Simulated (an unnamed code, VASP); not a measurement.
# PtS2: VASP beside the unnamed code

Wanted: the spread between two codes on one cell, functional and k mesh. The cell is taken from a series of runs on this material, whose earlier steps may have relaxed, scaled, displaced or heated it; both programs get it as it stands.

Main program and level: unnamed code; plane waves, with VASP 6.6.1 beside it; PBE with D3(BJ).

## Step 1: Set-up

It takes space group P-3m1 (No. 164, trigonal). Conventional cell: a = 3.560 Å, b = 3.560 Å, c = 4.348 Å, α = 90.00°, β = 90.00°, γ = 120.00°. Nearest to S lie 3 Pt at 2.38 Å. Nearest to Pt lie 6 S at 2.38 Å. Farther neighbours and most contacts between anions are not listed.

Coordinates:

```
S Pt
1.0
     3.55962    0.00000    0.00000
    -1.77981    3.08273    0.00000
     0.00000    0.00000    4.34754
S Pt
2 1
Direct
  0.33333 0.66667 0.27512
  0.66667 0.33333 0.72488
  0.00000 0.00000 0.00000
```

## Step 2: VASP: zone-centre phonons, PBE with D3(BJ)

Second derivatives magnify differences that forces hide, and they need a tight electronic threshold.

Lines of VASP's logs that name or quote its potential files are left out.

Contents of INCAR:

```
SYSTEM = PtS2
PREC = Accurate
ENCUT = 500
EDIFF = 1E-08
NELM = 120
ISMEAR = 0
SIGMA = 0.01
LREAL = .FALSE.
ALGO = Normal
GGA = PE
IVDW = 12
NBANDS = 17
LASPH = .TRUE.
LORBIT = 11
LWAVE = .FALSE.
LCHARG = .FALSE.
ISIF = 2
IBRION = 6
NFREE = 2
POTIM = 0.015
NSW = 1
GGA_COMPAT = .FALSE.
KPAR = 2
```

Contents of POSCAR:

```
PtS2
1.0
    3.5596244999      0.0000000000      0.0000000000
   -1.7798122499      3.0827252448      0.0000000000
    0.0000000000      0.0000000000      4.3475418582
S Pt
2 1
Direct
    0.3333333333      0.6666666667      0.2751169469
    0.6666666667      0.3333333333      0.7248830531
    0.0000000000      0.0000000000      0.0000000000
```

Contents of KPOINTS:

```
Automatic mesh
0
Gamma
12 12 8
0 0 0
```

The projector-augmented-wave data sets are S and Pt (PBE family, release 64).

Command:

```sh
$ mpirun -np 2 vasp_std
```

Numbers of over 12 decimals in the logs are rounded to 6 here.

The log of the run:

```text
[banner, memory and clock lines left out]
running    2 mpi-ranks, on    1 nodes
 distrk:  each k-point on    1 cores,    2 groups
 distr:  one band on    1 cores,    1 groups

 POSCAR found type information on POSCAR S Pt
 POSCAR found :  2 types and       3 ions
 LDA part: xc-table for (Slater+PW92), standard interpolation
 POSCAR, INCAR and KPOINTS ok, starting setup
 FFT: planning ... GRIDC
 FFT: planning ... GRID_SOFT
 FFT: planning ... GRID
 WAVECAR not read
 entering main loop
       N       E                     dE             d eps       ncg     rms          rms(c)
DAV:   1     0.107644305262E+03    0.10764E+03   -0.10520E+04  4558   0.114E+03
DAV:   2    -0.117795196232E+02   -0.11942E+03   -0.11609E+03  5512   0.229E+02
DAV:   3    -0.163089659663E+02   -0.45294E+01   -0.44866E+01  5605   0.458E+01
DAV:   4    -0.163505802448E+02   -0.41614E-01   -0.41594E-01  5836   0.487E+00
DAV:   5    -0.163511180813E+02   -0.53784E-03   -0.53777E-03  5831   0.533E-01    0.194E+01
DAV:   6    -0.153808650174E+02    0.97025E+00   -0.67482E+00  4545   0.247E+01    0.133E+01
DAV:   7    -0.151522846847E+02    0.22858E+00   -0.12439E+00  4563   0.113E+01    0.624E+00
DAV:   8    -0.151349806959E+02    0.17304E-01   -0.60568E-02  5218   0.188E+00    0.136E+00
DAV:   9    -0.151321882087E+02    0.27925E-02   -0.85524E-03  5546   0.930E-01    0.205E-01
DAV:  10    -0.151323282810E+02   -0.14007E-03   -0.10126E-03  5440   0.226E-01    0.965E-02
DAV:  11    -0.151323698149E+02   -0.41534E-04   -0.54553E-05  5384   0.673E-02    0.264E-02
DAV:  12    -0.151323681338E+02    0.16811E-05   -0.19928E-05  5308   0.438E-02    0.736E-03
DAV:  13    -0.151323690362E+02   -0.90241E-06   -0.11336E-06  5884   0.948E-03    0.290E-03
DAV:  14    -0.151323689913E+02    0.44915E-07   -0.31258E-07  5372   0.485E-03    0.148E-03
DAV:  15    -0.151323689096E+02    0.81695E-07   -0.41626E-08  5348   0.164E-03    0.468E-04
DAV:  16    -0.151323688618E+02    0.47715E-07   -0.59696E-09  2608   0.502E-04    0.187E-04
DAV:  17    -0.151323688716E+02   -0.97502E-08   -0.93387E-10  2440   0.219E-04
   1 F= -.16611208E+02 E0= -.16611187E+02  d E =-.423931E-04
[... from here on, the cycles between the ionic steps are left out ...]
   2 F= -.16610119E+02 E0= -.16610104E+02  d E =-.312653E-04
   3 F= -.16610119E+02 E0= -.16610104E+02  d E =-.312752E-04
   4 F= -.16609174E+02 E0= -.16609152E+02  d E =-.443458E-04
   5 F= -.16610465E+02 E0= -.16610444E+02  d E =-.414545E-04
   6 F= -.16609171E+02 E0= -.16609148E+02  d E =-.448844E-04
   7 F= -.16609171E+02 E0= -.16609148E+02  d E =-.448841E-04
   8 F= -.16609064E+02 E0= -.16609044E+02  d E =-.413513E-04
 Finite differences progress:
  Degree of freedom:   4/  4
  Displacement:        1/  2
  Total:               7/  8
 bond charge predicted
       N       E                     dE             d eps       ncg     rms          rms(c)
DAV:   1    -0.151246020215E+02    0.56253E-02   -0.48049E+00  4463   0.115E+01    0.574E-01
DAV:   2    -0.151310114223E+02   -0.64094E-02   -0.66191E-02  5362   0.185E+00    0.242E-01
DAV:   3    -0.151303877574E+02    0.62366E-03   -0.17164E-03  5509   0.271E-01    0.138E-01
DAV:   4    -0.151302216575E+02    0.16610E-03   -0.91838E-04  5172   0.165E-01    0.410E-02
DAV:   5    -0.151302295911E+02   -0.79336E-05   -0.35794E-05  5418   0.431E-02    0.160E-02
DAV:   6    -0.151302276100E+02    0.19811E-05   -0.76724E-06  5210   0.215E-02    0.712E-03
DAV:   7    -0.151302273574E+02    0.25260E-06   -0.49837E-06  5541   0.130E-02    0.386E-03
DAV:   8    -0.151302273075E+02    0.49900E-07   -0.60703E-07  4917   0.469E-03    0.817E-04
DAV:   9    -0.151302273081E+02   -0.64961E-09   -0.16968E-08  4343   0.974E-04
   9 F= -.16609064E+02 E0= -.16609044E+02  d E =-.413512E-04
 Finite differences progress:
  Degree of freedom:   4/  4
  Displacement:        2/  2
  Total:               8/  8
```

OUTCAR, selected parts (step 2):

```text
ion  position               nearest neighbor table
   1  0.333  0.667  0.275-   3 2.38   3 2.38   3 2.38
   2  0.667  0.333  0.725-   3 2.38   3 2.38   3 2.38
   3  0.000  0.000  0.000-   1 2.38   2 2.38   1 2.38   2 2.38   2 2.38   1 2.38

  LATTYP: Found a hexagonal cell.
 ALAT       =     3.5596244999
 C/A-ratio  =     1.2213484479

 Subroutine GETGRP returns: Found 12 space group operations
 (whereof 12 operations were pure point group operations)

The static configuration has the point symmetry D_3d.

 Found    131 irreducible k-points:

   k-points           NKPTS =    131   k-points in BZ     NKDIM =    131   number of bands    NBANDS=     17

   dimension x,y,z NGX =    28 NGY =   28 NGZ =   32
   dimension x,y,z NGXF=    56 NGYF=   56 NGZF=   64

   ENCUT  =  500.0 eV  36.75 Ry    6.06 a.u.   6.49  6.49  7.93*2*pi/ulx,y,z

   NELECT =      22.0000    total number of electrons

 k-points in reciprocal lattice and weights: Automatic mesh
   0.00000000  0.00000000  0.00000000       0.001
   0.08333333  0.00000000  0.00000000       0.005
   0.16666667  0.00000000  0.00000000       0.005
   0.25000000  0.00000000  0.00000000       0.005
   0.33333333  0.00000000  0.00000000       0.005
   0.41666667  0.00000000  0.00000000       0.005
   0.50000000  0.00000000  0.00000000       0.003
   0.08333333  0.08333333  0.00000000       0.005
   0.16666667  0.08333333  0.00000000       0.010
[...]
0.33333333  0.25000000  0.50000000       0.010
   0.33333333  0.33333333  0.50000000       0.002

 Edisp (eV)   -1.47884

 average (electrostatic) potential at core
       1 -83.7012       2 -83.7410       3 -66.4354

 E-fermi :   9.1415

 k-point     1 :       0.0000    0.0000    0.0000
  band No.  band energies     occupation
    ...
      6       4.8234      2.00000
      7       4.8234      2.00000
      8       6.6254      2.00000
      9       7.5278      2.00000
     10       7.5278      2.00000
     11       9.5618      0.00000
     12       9.8823      0.00000
     13       9.8823      0.00000
     14      12.2452      0.00000
     15      14.4875      0.00000
    ...

 k-point     2 :       0.0833    0.0000    0.0000
  band No.  band energies     occupation
    ...
      7       4.7522      2.00000
      8       6.3569      2.00000
      9       7.3597      2.00000
     10       7.4228      2.00000
     11       8.8452      2.00000
     12      10.0101      0.00000
     13      10.4811      0.00000
     14      12.7113      0.00000
     15      14.8320      0.00000
     16      16.2221      0.00000
    ...

 k-point     3 :       0.1667    0.0000    0.0000
  band No.  band energies     occupation
    ...
      7       4.5845      2.00000
      8       5.7430      2.00000
      9       7.0780      2.00000
     10       7.1223      2.00000
     11       8.1307      2.00000
     12      10.3655      0.00000
     13      10.8624      0.00000
     14      13.7066      0.00000
     15      15.3091      0.00000
     16      16.3185      0.00000
    ...

 Edisp (eV)   -1.47884

  Total       1.46316     1.46316     1.53267     0.00000    -0.00000     0.00000
  in kB      49.13811    49.13811    51.47268     0.00000    -0.00000     0.00000
  external pressure =       49.92 kB  Pullay stress =        0.00 kB

  energy-cutoff  :      500.00
  volume of cell :       47.71
      direct lattice vectors                 reciprocal lattice vectors
     3.559624500  0.000000000  0.000000000     0.280928508  0.162194150  0.000000000
    -1.779812250  3.082725245  0.000000000     0.000000000  0.324388300  0.000000000
     0.000000000  0.000000000  4.347541858     0.000000000  0.000000000  0.230015037

 POSITION                                       TOTAL-FORCE (eV/Angst)
 -----------------------------------------------------------------------------------
     -0.00000      2.05515      1.19608        -0.000000      0.000000     -0.184208
      1.77981      1.02758      3.15146        -0.000000     -0.000000     -0.101692
      0.00000      0.00000     -0.01500         0.000000     -0.000000      0.285899
 -----------------------------------------------------------------------------------
    total drift:                                0.000000     -0.000000      0.000011

  FREE ENERGIE OF THE ION-ELECTRON SYSTEM (eV)
  ---------------------------------------------------
  free  energy   TOTEN  =       -16.6090642792 eV

  energy  without entropy=      -16.6090229280  energy(sigma->0) =      -16.60904360

 Eigenvectors and eigenvalues of the dynamical matrix
 ----------------------------------------------------

   1 f  =   10.747184 THz    67.526551 2PiTHz  358.487482 cm-1    44.446763 meV
             X         Y         Z           dx          dy          dz
     -0.000000  2.055150  1.196082     0.000000    0.000000   -0.707107
      1.779812  1.027575  3.151459     0.000000    0.000000    0.707107
      0.000000  0.000000  0.000000    -0.000000   -0.000000    0.000000

   2 f  =    9.825491 THz    61.735383 2PiTHz  327.743113 cm-1    40.634949 meV
             X         Y         Z           dx          dy          dz
     -0.000000  2.055150  1.196082     0.000000    0.000000   -0.613454
      1.779812  1.027575  3.151459     0.000000    0.000000   -0.613454
      0.000000  0.000000  0.000000     0.000000    0.000000    0.497341

   3 f  =    9.575274 THz    60.163218 2PiTHz  319.396744 cm-1    39.600131 meV
             X         Y         Z           dx          dy          dz
     -0.000000  2.055150  1.196082    -0.562854   -0.243833   -0.000000
      1.779812  1.027575  3.151459    -0.562854   -0.243833    0.000000
      0.000000  0.000000  0.000000     0.456483    0.197752    0.000000

   4 f  =    9.575274 THz    60.163218 2PiTHz  319.396744 cm-1    39.600131 meV
             X         Y         Z           dx          dy          dz
     -0.000000  2.055150  1.196082    -0.243833    0.562854    0.000000
      1.779812  1.027575  3.151459    -0.243833    0.562854   -0.000000
      0.000000  0.000000  0.000000     0.197752   -0.456483    0.000000

   5 f  =    8.886327 THz    55.834436 2PiTHz  296.415946 cm-1    36.750877 meV
             X         Y         Z           dx          dy          dz
     -0.000000  2.055150  1.196082    -0.648838   -0.281085   -0.000000
      1.779812  1.027575  3.151459     0.648838    0.281085    0.000000
      0.000000  0.000000  0.000000     0.000000    0.000000    0.000000

   6 f  =    8.886327 THz    55.834436 2PiTHz  296.415946 cm-1    36.750877 meV
             X         Y         Z           dx          dy          dz
     -0.000000  2.055150  1.196082    -0.281085    0.648838    0.000000
      1.779812  1.027575  3.151459     0.281085   -0.648838   -0.000000
      0.000000  0.000000  0.000000    -0.000000   -0.000000    0.000000

   7 f/i=    0.000724 THz     0.004549 2PiTHz    0.024152 cm-1     0.002994 meV
             X         Y         Z           dx          dy          dz
     -0.000000  2.055150  1.196082    -0.000000   -0.000000    0.351673
      1.779812  1.027575  3.151459    -0.000000   -0.000000    0.351673
      0.000000  0.000000  0.000000    -0.000000   -0.000000    0.867555

   8 f/i=    0.000792 THz     0.004975 2PiTHz    0.026413 cm-1     0.003275 meV
             X         Y         Z           dx          dy          dz
     -0.000000  2.055150  1.196082     0.163768    0.311322    0.000000
      1.779812  1.027575  3.151459     0.163768    0.311322    0.000000
      0.000000  0.000000  0.000000     0.403860    0.767733    0.000000

   9 f/i=    0.000792 THz     0.004975 2PiTHz    0.026413 cm-1     0.003275 meV
             X         Y         Z           dx          dy          dz
     -0.000000  2.055150  1.196082    -0.311322    0.163768    0.000000
      1.779812  1.027575  3.151459    -0.311322    0.163768    0.000000
      0.000000  0.000000  0.000000    -0.767733    0.403860    0.000000

 ELASTIC MODULI CONTR FROM IONIC RELAXATION (kBar)
 Direction    XX          YY          ZZ          XY          YZ          ZX
 --------------------------------------------------------------------------------
 XX        -687.2149   -415.5404   -559.6989     -0.0000    269.3323      0.0000
 YY        -415.5404   -687.2149   -559.6989     -0.0000   -269.3323     -0.0000
 ZZ        -559.6989   -559.6989   -568.1457     -0.0000     -0.0000     -0.0000
 XY          -0.0000     -0.0000     -0.0000   -135.8373     -0.0000    269.3331
 YZ         269.3323   -269.3323     -0.0000     -0.0000   -534.0204     -0.0000
 ZX           0.0000     -0.0000     -0.0000    269.3331     -0.0000   -534.0238
 --------------------------------------------------------------------------------

 total charge
# of ion       s       p       d       tot
------------------------------------------
    1        1.370   2.264   0.000   3.634
    2        1.370   2.264   0.000   3.634
    3        0.709   0.799   8.020   9.528
--------------------------------------------------
tot          3.449   5.327   8.020  16.796

[... 3 further parts left out ...]
```

CONTCAR:

```
PtS2
   1.00000000000000
     3.5596244999000000    0.0000000000000000    0.0000000000000000
    -1.7798122499000000    3.0827252448000002    0.0000000000000000
     0.0000000000000000    0.0000000000000000    4.3475418581999996
  S               Pt
     2     1
Direct
     0.3333333332999970    0.6666666667000030    0.2751169468999990
     0.6666666667000030    0.3333333332999970    0.7248830531000010
     0.0000000000000000    0.0000000000000000   -0.0034502255502631
```

The last energy, forces, stress and levels in OUTCAR belong to the last displaced cell, not to the cell of POSCAR.

Levels, forces or a CONTCAR printed for this step are those of its last displaced cell, not of the structure at rest.

[end of part 1 of 2]

[Lines on the potential files, build, host, timing and source positions are cut from VASP's logs without a mark.]

[Logs are printed without paths, hosts, clocks, repeated set-up lines and the standing remarks that a program may print on its own settings, such as how far it seeks lower states.]

[Hosts, paths, dates, database ids (printed as entryN), source tags and the programs' standing remarks are cut or masked in the printed files.]

[VASP runs that did not converge can be left out without a line of their own.]
